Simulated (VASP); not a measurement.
# MgAu (MgAu (Pm-3m)) (Pm-3m) in VASP: further runs

Runs on MgAu (MgAu (Pm-3m)). Level: r2SCAN. Tasks: single point, relaxation of cell and atoms.

Everything below comes from runs of VASP 6.6.1. Logs are shortened: lines on timing, memory, paths and dates and some standing lists are left out, and cuts for length are marked.

**1. The cell of the first run**

It takes space group Pm-3m (No. 221, cubic). The conventional cell has a = 3.273 Å, b = 3.273 Å, c = 3.273 Å, α = 90.00°, β = 90.00°, γ = 90.00°. Mg (site symmetry m-3m) has 8 Au at 2.83 Å and 6 Mg at 3.27 Å within 3.7 Å. Within 3.7 Å of Au (site symmetry m-3m) lie 8 Mg at 2.83 Å and 6 Au at 3.27 Å.

**2. Single point, r2SCAN**

Contents of POSCAR:

```
MgAu
1.0
    3.2725628277      0.0000000000      0.0000000000
    0.0000000000      3.2725628277      0.0000000000
    0.0000000000      0.0000000000      3.2725628277
Mg Au
1 1
Direct
    0.5000000000      0.5000000000      0.5000000000
    0.0000000000      0.0000000000      0.0000000000
```

Contents of INCAR.step1:

```
PREC = Accurate
ENCUT = 520
ISMEAR = -1
SIGMA = 0.05
LREAL = False
LASPH = True
NELM = 100
NBANDS = 14
GGA = PE
ALGO = Normal
EDIFF = 1E-4
LWAVE = True
LCHARG = False
```

Contents of INCAR.step2:

```
PREC = Accurate
ENCUT = 520
EDIFF = 1E-7
ISMEAR = -1
SIGMA = 0.05
LREAL = False
LASPH = True
NELM = 100
ALGO = Normal
ISIF = 2
LWAVE = False
LCHARG = False
METAGGA = R2SCAN
LMIXTAU = True
NBANDS = 14
ISTART = 1
```

Contents of KPOINTS:

```
Automatic mesh
0
Gamma
  12 12 12
```

Potentials or basis: VASP PAW PBE potentials, release 64 (Mg, Au).

Run with:

```console
> cat potpaw_PBE.64/Mg/POTCAR potpaw_PBE.64/Au/POTCAR > POTCAR
> cp INCAR.step1 INCAR
> mpirun -np 1 vasp_std > vasp.out
> cp INCAR.step2 INCAR
> mpirun -np 1 vasp_std > vasp.out
```

OUTCAR:

```text
PREC = Accurate
   ENCUT = 520
   EDIFF = 1E-7
   ISMEAR = -1
   LREAL = False
   LASPH = True
   NELM = 100
   ISIF = 2
   METAGGA = R2SCAN
   ISTART = 1

 ion  position               nearest neighbor table
   1  0.500  0.500  0.500-   2 2.83   2 2.83   2 2.83   2 2.83   2 2.83   2 2.83   2 2.83   2 2.83

   2  0.000  0.000  0.000-   1 2.83   1 2.83   1 2.83   1 2.83   1 2.83   1 2.83   1 2.83   1 2.83

  LATTYP: Found a simple cubic cell.
 ALAT       =     3.2725628277

  Lattice vectors:

 A1 = (   3.2725628277,   0.0000000000,   0.0000000000)
 A2 = (   0.0000000000,   3.2725628277,   0.0000000000)
 A3 = (   0.0000000000,   0.0000000000,   3.2725628277)

Analysis of symmetry for initial positions (statically):
=====================================================================
 Subroutine PRICEL returns:
 Original cell was already a primitive cell.

 Routine SETGRP: Setting up the symmetry group for a
 simple cubic supercell.

 Subroutine GETGRP returns: Found 48 space group operations
 (whereof 48 operations were pure point group operations)
 out of a pool of 48 trial point group operations.

The static configuration has the point symmetry O_h .

Analysis of symmetry for dynamics (positions and initial velocities):
=====================================================================
 Subroutine PRICEL returns:
 Original cell was already a primitive cell.

 Routine SETGRP: Setting up the symmetry group for a
 simple cubic supercell.

 Subroutine GETGRP returns: Found 48 space group operations
 (whereof 48 operations were pure point group operations)
 out of a pool of 48 trial point group operations.

The dynamic configuration has the point symmetry O_h .

 Subroutine INISYM returns: Found 48 space group operations
 (whereof 48 operations are pure point group operations),
 and found     1 'primitive' translations

----------------------------------------------------------------------------------------

                                     Primitive cell

  volume of cell :      35.0481

  direct lattice vectors                    reciprocal lattice vectors
     3.272562828  0.000000000  0.000000000     0.305570910  0.000000000  0.000000000
     0.000000000  3.272562828  0.000000000     0.000000000  0.305570910  0.000000000
     0.000000000  0.000000000  3.272562828     0.000000000  0.000000000  0.305570910

  length of vectors
     3.272562828  3.272562828  3.272562828     0.305570910  0.305570910  0.305570910

  position of ions in fractional coordinates (direct lattice)
     0.500000000  0.500000000  0.500000000
     0.000000000  0.000000000  0.000000000

  ion indices of the primitive-cell ions
   primitive index   ion index
                 1           1
                 2           2

----------------------------------------------------------------------------------------

 KPOINTS: Automatic mesh

Automatic generation of k-mesh.
 Grid dimensions read from file:
 generate k-points for:   12   12   12

 Generating k-lattice:

  Cartesian coordinates                     Fractional coordinates (reciprocal lattice)
     0.025464242  0.000000000  0.000000000     0.083333333  0.000000000  0.000000000
     0.000000000  0.025464242  0.000000000     0.000000000  0.083333333  0.000000000
     0.000000000  0.000000000  0.025464242     0.000000000  0.000000000  0.083333333

  Length of vectors
     0.025464242  0.025464242  0.025464242

  Shift w.r.t. Gamma in fractional coordinates (k-lattice)
     0.000000000  0.000000000  0.000000000

 Subroutine IBZKPT returns following result:
 ===========================================

 Found     84 irreducible k-points:

 Following reciprocal coordinates:
            Coordinates               Weight
  0.000000  0.000000  0.000000      1.000000
  0.083333  0.000000  0.000000      6.000000
  0.166667  0.000000  0.000000      6.000000
  0.250000  0.000000  0.000000      6.000000
  0.333333  0.000000  0.000000      6.000000
  0.416667  0.000000  0.000000      6.000000
[... 16 lines left out ...]
  0.333333  0.333333  0.000000     12.000000
  0.416667  0.333333  0.000000     24.000000
 [... further k-points ...]
   k-points           NKPTS =     84   k-points in BZ     NKDIM =     84   number of bands    NBANDS=     14
   number of dos      NEDOS =    301   number of ions     NIONS =      2
   total plane-waves  NPLWV =  13824
   dimension x,y,z NGX =    24 NGY =   24 NGZ =   24
   dimension x,y,z NGXF=    48 NGYF=   48 NGZF=   48
   ions per type =               1   1
   NGX,Y,Z   is equivalent  to a cutoff of  12.19, 12.19, 12.19 a.u.
   NGXF,Y,Z  is equivalent  to a cutoff of  24.38, 24.38, 24.38 a.u.
 SYSTEM =  unknown system
   PREC   = accura    normal or accurate (medium, high low for compatibility)
   ISTART =      1    job   : 0-new  1-cont  2-samecut
   ICHARG =      0    charge: 1-file 2-atom 10-const
   ISPIN  =      1    spin polarized calculation?
   LNONCOLLINEAR =      F non collinear calculations
   LSORBIT =      F    spin-orbit coupling
   LASPH  =      T    aspherical Exc in radial PAW
   ENCUT  =  520.0 eV  38.22 Ry    6.18 a.u.   6.08  6.08  6.08*2*pi/ulx,y,z
   NELM   =    100;   NELMIN=  2; NELMDL=  0     # of ELM steps
   EDIFF  = 0.1E-06   stopping-criterion for ELM
   LREAL  =      F    real-space projection
   EDIFFG = 0.1E-05   stopping-criterion for IOM
   NSW    =      0    number of steps for IOM
   IBRION =     -1    ionic relax: 0-MD 1-quasi-New 2-CG
   NFREE  =      0    steps in history (QN), initial steepest desc. (CG)
   ISIF   =      2    stress and relaxation
   ISYM   =      2    0-nonsym 1-usesym 2-fastsym
   POTIM  = 0.5000    time-step for ionic-motion
   TEBEG  =    0.0;   TEEND  =   0.0 temperature during run
   PSTRESS=    0.0 pullay stress
   NELECT =      13.0000    total number of electrons
   NUPDOWN=      -1.0000    fix difference up-down
   EMIN   =  10.00;   EMAX   =-10.00  energy-range for DOS
   EFERMI =   0.00;   METHOD = LEGACY
   ISMEAR =    -1;   SIGMA  =   0.05  broadening in eV -4-tet -1-fermi 0-gaus
   EFERMI_NEDOS =   21; number of points for ismear=-14 and -15
   IALGO  =     38    algorithm
   IMIX   =      4    mixing-type and parameters
     AMIX     =   0.40;   BMIX     =  1.00
     AMIX_MAG =   1.60;   BMIX_MAG =  1.00
  volume/ion in A,a.u.               =      17.52       118.26
  Fermi-wavevector in a.u.,A,eV,Ry     =   1.176254  2.222799 18.824675  1.383575
  Thomas-Fermi vector in A             =   2.312621
   LORBIT       =      0    0 simple, 1 ext, 2 COOP (PROOUT), +10 PAW based schemes
   METAGGA = R2SCAN    functional components
   LHFCALC =     F    Hartree Fock is set to
   AEXX    =    0.0000 exact exchange contribution
   IVDW    =     0    specifies the selected vdW correction
   LEPSILON=     F    determine dielectric tensor
   LRPA    =     F    only Hartree local field effects (RPA)
 non-spin polarized calculation
  energy-cutoff  :      520.00
  volume of cell :       35.05
 maximum number of plane-waves:       968
   NGX = 13   NGY = 13   NGZ = 13

 number of electron      12.9999995 magnetization

 Free energy of the ion-electron system (eV)
  ---------------------------------------------------
  ext. energy  EPLUGINS =         0.00000000
  ---------------------------------------------------
  free energy    TOTEN  =       -55.99472551 eV

  energy without entropy =      -55.98984617  energy(sigma->0) =      -55.99228584

 E-fermi :   6.6198     XC(G=0): -11.7743

 val. band max:        6.5909511922   @ k =   0.5000   0.4167   0.2500
 cond. band min:       6.6756063940   @ k =   0.3333   0.1667   0.0833
 fundamental gap:      0.0846552018
 Fermi energy:         6.6198095866

 k-point     1 :       0.0000    0.0000    0.0000
  band No.  band energies     occupation
      1      -2.8447      2.00000
      2       0.5968      2.00000
      3       0.5968      2.00000
      4       2.4027      2.00000
      5       2.4027      2.00000
      6       2.4027      2.00000
      7      12.3943      0.00000
      8      12.3943      0.00000
      9      12.3943      0.00000
     10      16.0028      0.00000
     11      16.0028      0.00000
     12      17.6850      0.00000
     13      24.9990      0.00000
     14      24.9990      0.00000

 k-point     2 :       0.0833    0.0000    0.0000
  band No.  band energies     occupation
      1      -2.7287      2.00000
      2       0.6158      2.00000
      3       0.6508      2.00000
      4       2.3488      2.00000
      5       2.3488      2.00000
      6       2.4087      2.00000
      7      11.4015      0.00000
      8      12.5520      0.00000
      9      12.5520      0.00000
     10      15.9063      0.00000
     11      16.5492      0.00000
     12      18.3352      0.00000
     13      24.5433      0.00000
     14      24.5433      0.00000

 k-point     3 :       0.1667    0.0000    0.0000
  band No.  band energies     occupation
      1      -2.3919      2.00000
      2       0.6682      2.00000
      3       0.8091      2.00000
      4       2.2064      2.00000
      5       2.2064      2.00000
      6       2.4249      2.00000
      7       9.6170      0.00000
      8      13.0003      0.00000
      9      13.0003      0.00000
     10      15.6437      0.00000
     11      17.0107      0.00000
     12      20.2615      0.00000
     13      23.3758      0.00000
     14      23.3758      0.00000
[... 324 lines left out ...]
 k-point    23 :       0.3333    0.3333    0.0000
  band No.  band energies     occupation
      1      -0.0172      2.00000
      2       0.6749      2.00000
      3       1.9155      2.00000
      4       1.9432      2.00000
      5       2.0333      2.00000
      6       2.2154      2.00000
      7       7.0330      0.00051
      8       8.4720      0.00000
      9      13.3665      0.00000
     10      16.8751      0.00000
     11      18.2814      0.00000
     12      20.4899      0.00000
     13      20.6571      0.00000
     14      22.7317      0.00000

 k-point    24 :       0.4167    0.3333    0.0000
  band No.  band energies     occupation
      1       0.2092      2.00000
      2       0.5746      2.00000
      3       1.8097      2.00000
      4       1.9497      2.00000
      5       2.1463      2.00000
      6       3.1172      2.00000
      7       5.8190      2.00000
      8       8.6475      0.00000
      9      12.4471      0.00000
     10      17.8695      0.00000
     11      18.4451      0.00000
     12      19.7952      0.00000
     13      20.2712      0.00000
     14      22.8577      0.00000

 [... further k-points ...]
[... 5 lines left out ...]
  --------------------------------------------------------------------------------------
  -------------------------------------------------------------------------------------
  Total       -0.1173771     -0.1173771     -0.1173771     -0.0000000      0.0000000      0.0000000
  in kB       -5.3657426     -5.3657426     -5.3657426     -0.0000000      0.0000000      0.0000000
  external PRESSURE =      -5.3657426 kB  Pullay stress =       0.0000000 kB

 VOLUME and BASIS-vectors are now :
 -----------------------------------------------------------------------------
  energy-cutoff  :      520.00
  volume of cell :       35.05
      direct lattice vectors                 reciprocal lattice vectors
     3.272562828  0.000000000  0.000000000     0.305570910  0.000000000  0.000000000
     0.000000000  3.272562828  0.000000000     0.000000000  0.305570910  0.000000000
     0.000000000  0.000000000  3.272562828     0.000000000  0.000000000  0.305570910

 POSITION                                       TOTAL-FORCE (eV/Angst)
 -----------------------------------------------------------------------------------
      1.63628      1.63628      1.63628         0.000000      0.000000      0.000000
      0.00000      0.00000      0.00000         0.000000      0.000000      0.000000
 -----------------------------------------------------------------------------------
    total drift:                               -0.000000      0.000000      0.000000

  FREE ENERGIE OF THE ION-ELECTRON SYSTEM (eV)
  ---------------------------------------------------
  free  energy   TOTEN  =       -55.9947255053 eV

  energy  without entropy=      -55.9898461703  energy(sigma->0) =      -55.99228584
```

It took 30 s on 1 thread of Intel Xeon 6975P-C (Granite Rapids), shared host; peak memory 0.17 GiB.

What came out:

* Free energy: -55.9947 eV
* Pressure: -0.5 GPa

Levels at points of the mesh, in eV from the Fermi level:
| k point | band 3 | band 4 | band 5 | band 6 | band 7 | band 8 | band 9 | band 10 |
| --- | --- | --- | --- | --- | --- | --- | --- | --- |
| (0.00, 0.00, 0.00) | -6.02 | -4.22 | -4.22 | -4.22 | 5.77 | 5.77 | 5.77 | 9.38 |
| (0.50, 0.00, 0.00) | -4.93 | -4.93 | -4.31 | -4.13 | -2.67 | 7.97 | 8.98 | 8.98 |
| (0.50, 0.50, 0.00) | -4.82 | -4.82 | -3.47 | -1.35 | -1.35 | -0.62 | 4.41 | 12.40 |
| (0.50, 0.50, 0.50) | -6.14 | -3.43 | -3.43 | 2.09 | 2.09 | 2.09 | 2.69 | 5.64 |

Caveat: the PAW data sets were made with another functional, which shifts forces and pressure a little; spin-orbit coupling is left out, which moves the levels of the heavy elements.

(Continued in part 2 of 2.)
